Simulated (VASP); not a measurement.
# Na4SeS (P4/mmm) in VASP: notebook

Runs on Na4SeS. Level: PBEsol. Tasks: single point, relaxation of cell and atoms.

Everything below comes from runs of VASP 6.6.1. Logs are shortened: lines on timing, memory, paths and dates and some standing lists are left out, and cuts for length are marked.

### 1 Starting point

Symmetry: P4/mmm, No. 123, tetragonal system. The conventional cell has a = 4.692 Å, b = 4.692 Å, c = 6.647 Å, α = 90.00°, β = 90.00°, γ = 90.00°. Na (site symmetry 2mm) is surrounded by 2 S at 2.85 Å and 2 Se at 2.90 Å and 1 Na at 3.23 Å. Around Se (site symmetry 4/mmm) lie 8 Na at 2.90 Å. S (site symmetry 4/mmm) has 8 Na at 2.85 Å as nearest neighbours.

The cell comes from a database or a generator and needn't be the stable form of this composition.

### 2 Single point, PBEsol

Contents of INCAR:

```
SYSTEM = Na4SeS
PREC = Accurate ; ENCUT = 520
EDIFF = 1E-7 ; ISMEAR = 0
SIGMA = 0.01 ; LREAL = .FALSE.
LASPH = .TRUE. ; NELM = 80
ALGO = Normal ; ISIF = 2
LWAVE = .FALSE. ; LCHARG = .FALSE.
GGA = PS ; NBANDS = 29
```

Contents of KPOINTS:

```
regular mesh
0
G
  4 4 3
  0 0 0
```

Contents of POSCAR:

```
Na4SeS
1.0
    4.6921105316      0.0000000000      0.0000000000
    0.0000000000      4.6921105316      0.0000000000
    0.0000000000      0.0000000000      6.6465129790
Na Se S
4 1 1
Direct
    0.5000000000      0.0000000000      0.7573076674
    0.0000000000      0.5000000000      0.2426923326
    0.5000000000      0.0000000000      0.2426923326
    0.0000000000      0.5000000000      0.7573076674
    0.5000000000      0.5000000000      0.5000000000
    0.0000000000      0.0000000000      0.0000000000
```

Potentials or basis: VASP PAW PBE potentials, release 64 (Na_pv, Se, S).

The run is started by

```
$ cat potpaw_PBE.64/Na_pv/POTCAR potpaw_PBE.64/Se/POTCAR potpaw_PBE.64/S/POTCAR > POTCAR
$ mpirun -np 1 vasp_std > vasp.out
```

OUTCAR:

```text
SYSTEM = Na4SeS
   PREC = Accurate
   ENCUT = 520
   EDIFF = 1E-7
   ISMEAR = 0
   LREAL = .FALSE.
   LASPH = .TRUE.
   NELM = 80
   ISIF = 2
   GGA = PS

 ion  position               nearest neighbor table
   1  0.500  0.000  0.757-
   2  0.000  0.500  0.243-
   3  0.500  0.000  0.243-
   4  0.000  0.500  0.757-
   5  0.500  0.500  0.500-
   6  0.000  0.000  0.000-

  LATTYP: Found a simple tetragonal cell.
 ALAT       =     4.6921105316
 C/A-ratio  =     1.4165294987

  Lattice vectors:

 A1 = (   4.6921105316,   0.0000000000,   0.0000000000)
 A2 = (   0.0000000000,   4.6921105316,   0.0000000000)
 A3 = (   0.0000000000,   0.0000000000,   6.6465129790)

Analysis of symmetry for initial positions (statically):
=====================================================================
 Subroutine PRICEL returns:
 Original cell was already a primitive cell.

 Routine SETGRP: Setting up the symmetry group for a
 simple tetragonal supercell.

 Subroutine GETGRP returns: Found 16 space group operations
 (whereof 16 operations were pure point group operations)
 out of a pool of 16 trial point group operations.

The static configuration has the point symmetry D_4h.

Analysis of symmetry for dynamics (positions and initial velocities):
=====================================================================
 Subroutine PRICEL returns:
 Original cell was already a primitive cell.

 Routine SETGRP: Setting up the symmetry group for a
 simple tetragonal supercell.

 Subroutine GETGRP returns: Found 16 space group operations
 (whereof 16 operations were pure point group operations)
 out of a pool of 16 trial point group operations.

The dynamic configuration has the point symmetry D_4h.

 Subroutine INISYM returns: Found 16 space group operations
 (whereof 16 operations are pure point group operations),
 and found     1 'primitive' translations

----------------------------------------------------------------------------------------

                                     Primitive cell

  volume of cell :     146.3290

  direct lattice vectors                    reciprocal lattice vectors
     4.692110532  0.000000000  0.000000000     0.213123709  0.000000000  0.000000000
     0.000000000  4.692110532  0.000000000     0.000000000  0.213123709  0.000000000
     0.000000000  0.000000000  6.646512979     0.000000000  0.000000000  0.150454833

  length of vectors
     4.692110532  4.692110532  6.646512979     0.213123709  0.213123709  0.150454833

  position of ions in fractional coordinates (direct lattice)
     0.500000000  0.000000000  0.757307667
     0.000000000  0.500000000  0.242692333
     0.500000000  0.000000000  0.242692333
     0.000000000  0.500000000  0.757307667
     0.500000000  0.500000000  0.500000000
     0.000000000  0.000000000  0.000000000

  ion indices of the primitive-cell ions
   primitive index   ion index
                 1           1
                 2           2
                 3           3
                 4           4
                 5           5
                 6           6

----------------------------------------------------------------------------------------

 KPOINTS: regular mesh

Automatic generation of k-mesh.
 Grid dimensions read from file:
 generate k-points for:    4    4    3

 Generating k-lattice:

  Cartesian coordinates                     Fractional coordinates (reciprocal lattice)
     0.053280927  0.000000000  0.000000000     0.250000000  0.000000000  0.000000000
     0.000000000  0.053280927  0.000000000     0.000000000  0.250000000  0.000000000
     0.000000000  0.000000000  0.050151611     0.000000000  0.000000000  0.333333333

  Length of vectors
     0.053280927  0.053280927  0.050151611

  Shift w.r.t. Gamma in fractional coordinates (k-lattice)
     0.000000000  0.000000000  0.000000000

 Subroutine IBZKPT returns following result:
 ===========================================

 Found     12 irreducible k-points:

 Following reciprocal coordinates:
            Coordinates               Weight
  0.000000  0.000000  0.000000      1.000000
  0.250000  0.000000  0.000000      4.000000
  0.500000  0.000000  0.000000      2.000000
  0.250000  0.250000  0.000000      4.000000
  0.500000  0.250000  0.000000      4.000000
  0.500000  0.500000  0.000000      1.000000
  0.000000  0.000000  0.333333      2.000000
  0.250000  0.000000  0.333333      8.000000
  0.500000  0.000000  0.333333      4.000000
  0.250000  0.250000  0.333333      8.000000
  0.500000  0.250000  0.333333      8.000000
  0.500000  0.500000  0.333333      2.000000
   k-points           NKPTS =     12   k-points in BZ     NKDIM =     12   number of bands    NBANDS=     29
   number of dos      NEDOS =    301   number of ions     NIONS =      6
   total plane-waves  NPLWV =  64800
   dimension x,y,z NGX =    36 NGY =   36 NGZ =   50
   dimension x,y,z NGXF=    72 NGYF=   72 NGZF=  100
   ions per type =               4   1   1
   NGX,Y,Z   is equivalent  to a cutoff of  12.76, 12.76, 12.51 a.u.
   NGXF,Y,Z  is equivalent  to a cutoff of  25.51, 25.51, 25.01 a.u.
 SYSTEM =  Na4SeS
   PREC   = accura    normal or accurate (medium, high low for compatibility)
   ISTART =      0    job   : 0-new  1-cont  2-samecut
   ICHARG =      2    charge: 1-file 2-atom 10-const
   ISPIN  =      1    spin polarized calculation?
   LNONCOLLINEAR =      F non collinear calculations
   LSORBIT =      F    spin-orbit coupling
   LASPH  =      T    aspherical Exc in radial PAW
   ENCUT  =  520.0 eV  38.22 Ry    6.18 a.u.   8.72  8.72 12.36*2*pi/ulx,y,z
   NELM   =     80;   NELMIN=  2; NELMDL= -5     # of ELM steps
   EDIFF  = 0.1E-06   stopping-criterion for ELM
   LREAL  =      F    real-space projection
   EDIFFG = 0.1E-05   stopping-criterion for IOM
   NSW    =      0    number of steps for IOM
   IBRION =     -1    ionic relax: 0-MD 1-quasi-New 2-CG
   NFREE  =      0    steps in history (QN), initial steepest desc. (CG)
   ISIF   =      2    stress and relaxation
   ISYM   =      2    0-nonsym 1-usesym 2-fastsym
   POTIM  = 0.5000    time-step for ionic-motion
   TEBEG  =    0.0;   TEEND  =   0.0 temperature during run
   PSTRESS=    0.0 pullay stress
   NELECT =      40.0000    total number of electrons
   NUPDOWN=      -1.0000    fix difference up-down
   EMIN   =  10.00;   EMAX   =-10.00  energy-range for DOS
   EFERMI =   0.00;   METHOD = LEGACY
   ISMEAR =     0;   SIGMA  =   0.01  broadening in eV -4-tet -1-fermi 0-gaus
   EFERMI_NEDOS =   21; number of points for ismear=-14 and -15
   IALGO  =     38    algorithm
   IMIX   =      4    mixing-type and parameters
     AMIX     =   0.40;   BMIX     =  1.00
     AMIX_MAG =   1.60;   BMIX_MAG =  1.00
  volume/ion in A,a.u.               =      24.39       164.58
  Fermi-wavevector in a.u.,A,eV,Ry     =   1.062473  2.007784 15.358932  1.128850
  Thomas-Fermi vector in A             =   2.197925
   LORBIT       =      0    0 simple, 1 ext, 2 COOP (PROOUT), +10 PAW based schemes
   GGA     = PS    functional components
   LHFCALC =     F    Hartree Fock is set to
   AEXX    =    0.0000 exact exchange contribution
   IVDW    =     0    specifies the selected vdW correction
   LEPSILON=     F    determine dielectric tensor
   LRPA    =     F    only Hartree local field effects (RPA)
 non-spin polarized calculation
 Gauss-broadening in eV      SIGMA  =   0.01
  energy-cutoff  :      520.00
  volume of cell :      146.33
 maximum number of plane-waves:      3965
 NGX is ok and might be reduce to    36
   NGX = 17   NGY = 17   NGZ = 25

 number of electron      40.0000054 magnetization

 Free energy of the ion-electron system (eV)
  ---------------------------------------------------
  ext. energy  EPLUGINS =         0.00000000
  ---------------------------------------------------
  free energy    TOTEN  =       -20.12340068 eV

  energy without entropy =      -20.12340068  energy(sigma->0) =      -20.12340068

 E-fermi :   0.1400     XC(G=0):  -7.9193

 val. band max:        0.0647071815   @ k =   0.0000   0.0000   0.0000
 cond. band min:       2.2153525256   @ k =   0.0000   0.0000   0.0000
 fundamental gap:      2.1506453441
 Fermi energy:         0.1400463273

 k-point     1 :       0.0000    0.0000    0.0000
  band No.  band energies     occupation
      1     -22.1919      2.00000
      2     -22.1781      2.00000
      3     -22.1781      2.00000
      4     -22.1681      2.00000
      5     -22.1680      2.00000
      6     -22.1680      2.00000
[... 21 lines left out ...]
     28       9.0969      0.00000
     29       9.1079      0.00000

 k-point     2 :       0.2500    0.0000    0.0000
  band No.  band energies     occupation
      1     -22.1882      2.00000
      2     -22.1717      2.00000
      3     -22.1712      2.00000
      4     -22.1700      2.00000
      5     -22.1616      2.00000
      6     -22.1604      2.00000
[... 21 lines left out ...]
     28       7.8955      0.00000
     29       8.3616      0.00000

 k-point     3 :       0.5000    0.0000    0.0000
  band No.  band energies     occupation
      1     -22.1794      2.00000
      2     -22.1792      2.00000
      3     -22.1597      2.00000
      4     -22.1559      2.00000
      5     -22.1501      2.00000
      6     -22.1475      2.00000
[... 21 lines left out ...]
     28       7.5220      0.00000
     29       8.7144      0.00000

 k-point     4 :       0.2500    0.2500    0.0000
  band No.  band energies     occupation
      1     -22.1880      2.00000
      2     -22.1831      2.00000
      3     -22.1742      2.00000
      4     -22.1732      2.00000
      5     -22.1525      2.00000
      6     -22.1467      2.00000
[... 21 lines left out ...]
     28       8.2237      0.00000
     29       8.2263      0.00000

 k-point     5 :       0.5000    0.2500    0.0000
  band No.  band energies     occupation
      1     -22.1870      2.00000
      2     -22.1790      2.00000
      3     -22.1784      2.00000
      4     -22.1745      2.00000
      5     -22.1696      2.00000
      6     -22.1574      2.00000
[... 21 lines left out ...]
     28       8.6675      0.00000
     29       9.0046      0.00000

 k-point     6 :       0.5000    0.5000    0.0000
  band No.  band energies     occupation
      1     -22.1991      2.00000
      2     -22.1855      2.00000
      3     -22.1822      2.00000
      4     -22.1782      2.00000
      5     -22.1782      2.00000
      6     -22.1681      2.00000
[... 21 lines left out ...]
     28       9.6342      0.00000
     29       9.6372      0.00000

 k-point     7 :       0.0000    0.0000    0.3333
  band No.  band energies     occupation
      1     -22.1757      2.00000
      2     -22.1757      2.00000
      3     -22.1750      2.00000
      4     -22.1704      2.00000
      5     -22.1704      2.00000
      6     -22.1542      2.00000
[... 21 lines left out ...]
     28       7.7695      0.00000
     29       8.7501      0.00000

 k-point     8 :       0.2500    0.0000    0.3333
  band No.  band energies     occupation
      1     -22.1726      2.00000
      2     -22.1685      2.00000
      3     -22.1677      2.00000
      4     -22.1643      2.00000
      5     -22.1627      2.00000
      6     -22.1567      2.00000
[... 21 lines left out ...]
     28       7.7199      0.00000
     29       8.7782      0.00000

 k-point     9 :       0.5000    0.0000    0.3333
  band No.  band energies     occupation
      1     -22.1644      2.00000
      2     -22.1644      2.00000
      3     -22.1573      2.00000
      4     -22.1538      2.00000
      5     -22.1524      2.00000
      6     -22.1496      2.00000
[... 21 lines left out ...]
     28       7.0923      0.00000
     29      10.1023      0.00000

 k-point    10 :       0.2500    0.2500    0.3333
  band No.  band energies     occupation
      1     -22.1834      2.00000
      2     -22.1772      2.00000
      3     -22.1690      2.00000
      4     -22.1587      2.00000
      5     -22.1503      2.00000
      6     -22.1448      2.00000
[... 21 lines left out ...]
     28       7.7290      0.00000
     29       8.3990      0.00000

 k-point    11 :       0.5000    0.2500    0.3333
  band No.  band energies     occupation
      1     -22.1838      2.00000
      2     -22.1775      2.00000
      3     -22.1686      2.00000
      4     -22.1634      2.00000
      5     -22.1630      2.00000
      6     -22.1593      2.00000
[... 21 lines left out ...]
     28       7.7517      0.00000
     29       9.0879      0.00000

 k-point    12 :       0.5000    0.5000    0.3333
  band No.  band energies     occupation
      1     -22.1958      2.00000
      2     -22.1887      2.00000
      3     -22.1800      2.00000
      4     -22.1704      2.00000
      5     -22.1632      2.00000
      6     -22.1632      2.00000
[... 21 lines left out ...]
     28       7.7191      0.00000
     29       9.8716      0.00000

------------------------ aborting loop because EDIFF is reached ----------------------------------------

  FORCE on cell =-STRESS in cart. coord.  units (eV):
  Direction    XX          YY          ZZ          XY          YZ          ZX
  --------------------------------------------------------------------------------------
  -------------------------------------------------------------------------------------
  Total        0.0451294      0.0451294      0.0356069      0.0000000      0.0000000      0.0000000
  in kB        0.4941282      0.4941282      0.3898652      0.0000000      0.0000000      0.0000000
  external PRESSURE =       0.4593739 kB  Pullay stress =       0.0000000 kB

 VOLUME and BASIS-vectors are now :
 -----------------------------------------------------------------------------
  energy-cutoff  :      520.00
  volume of cell :      146.33
      direct lattice vectors                 reciprocal lattice vectors
     4.692110532  0.000000000  0.000000000     0.213123709  0.000000000  0.000000000
     0.000000000  4.692110532  0.000000000     0.000000000  0.213123709  0.000000000
     0.000000000  0.000000000  6.646512979     0.000000000  0.000000000  0.150454833

 POSITION                                       TOTAL-FORCE (eV/Angst)
 -----------------------------------------------------------------------------------
      2.34606      0.00000      5.03346         0.000000      0.000000     -0.004649
      0.00000      2.34606      1.61306         0.000000     -0.000000      0.004649
      2.34606      0.00000      1.61306         0.000000      0.000000      0.004649
      0.00000      2.34606      5.03346         0.000000     -0.000000     -0.004649
      2.34606      2.34606      3.32326         0.000000     -0.000000     -0.000000
      0.00000      0.00000      0.00000         0.000000     -0.000000     -0.000000
 -----------------------------------------------------------------------------------
    total drift:                                0.000000     -0.000000     -0.000000

  FREE ENERGIE OF THE ION-ELECTRON SYSTEM (eV)
  ---------------------------------------------------
  free  energy   TOTEN  =       -20.1234006825 eV

  energy  without entropy=      -20.1234006825  energy(sigma->0) =      -20.12340068
```

Wall time 52 s (1 thread of AMD EPYC 9R45 (Zen 5), shared host); peak memory 0.21 GiB.

What came out:

* Free energy: -20.1234 eV
* Pressure: 0.0 GPa
* Largest force: 0.005 eV/Å
* Band gap on the k mesh: 2.15 eV, direct

Forces on the atoms (eV/Å):
```
Na   0.000  0.000 -0.005
Na   0.000  0.000  0.005
Na   0.000  0.000  0.005
Na   0.000  0.000 -0.005
Se   0.000  0.000  0.000
S    0.000  0.000  0.000
```

Caveat: the PAW data sets were made with another functional, which shifts forces and pressure a little.

(Continued in part 2 of 2.)
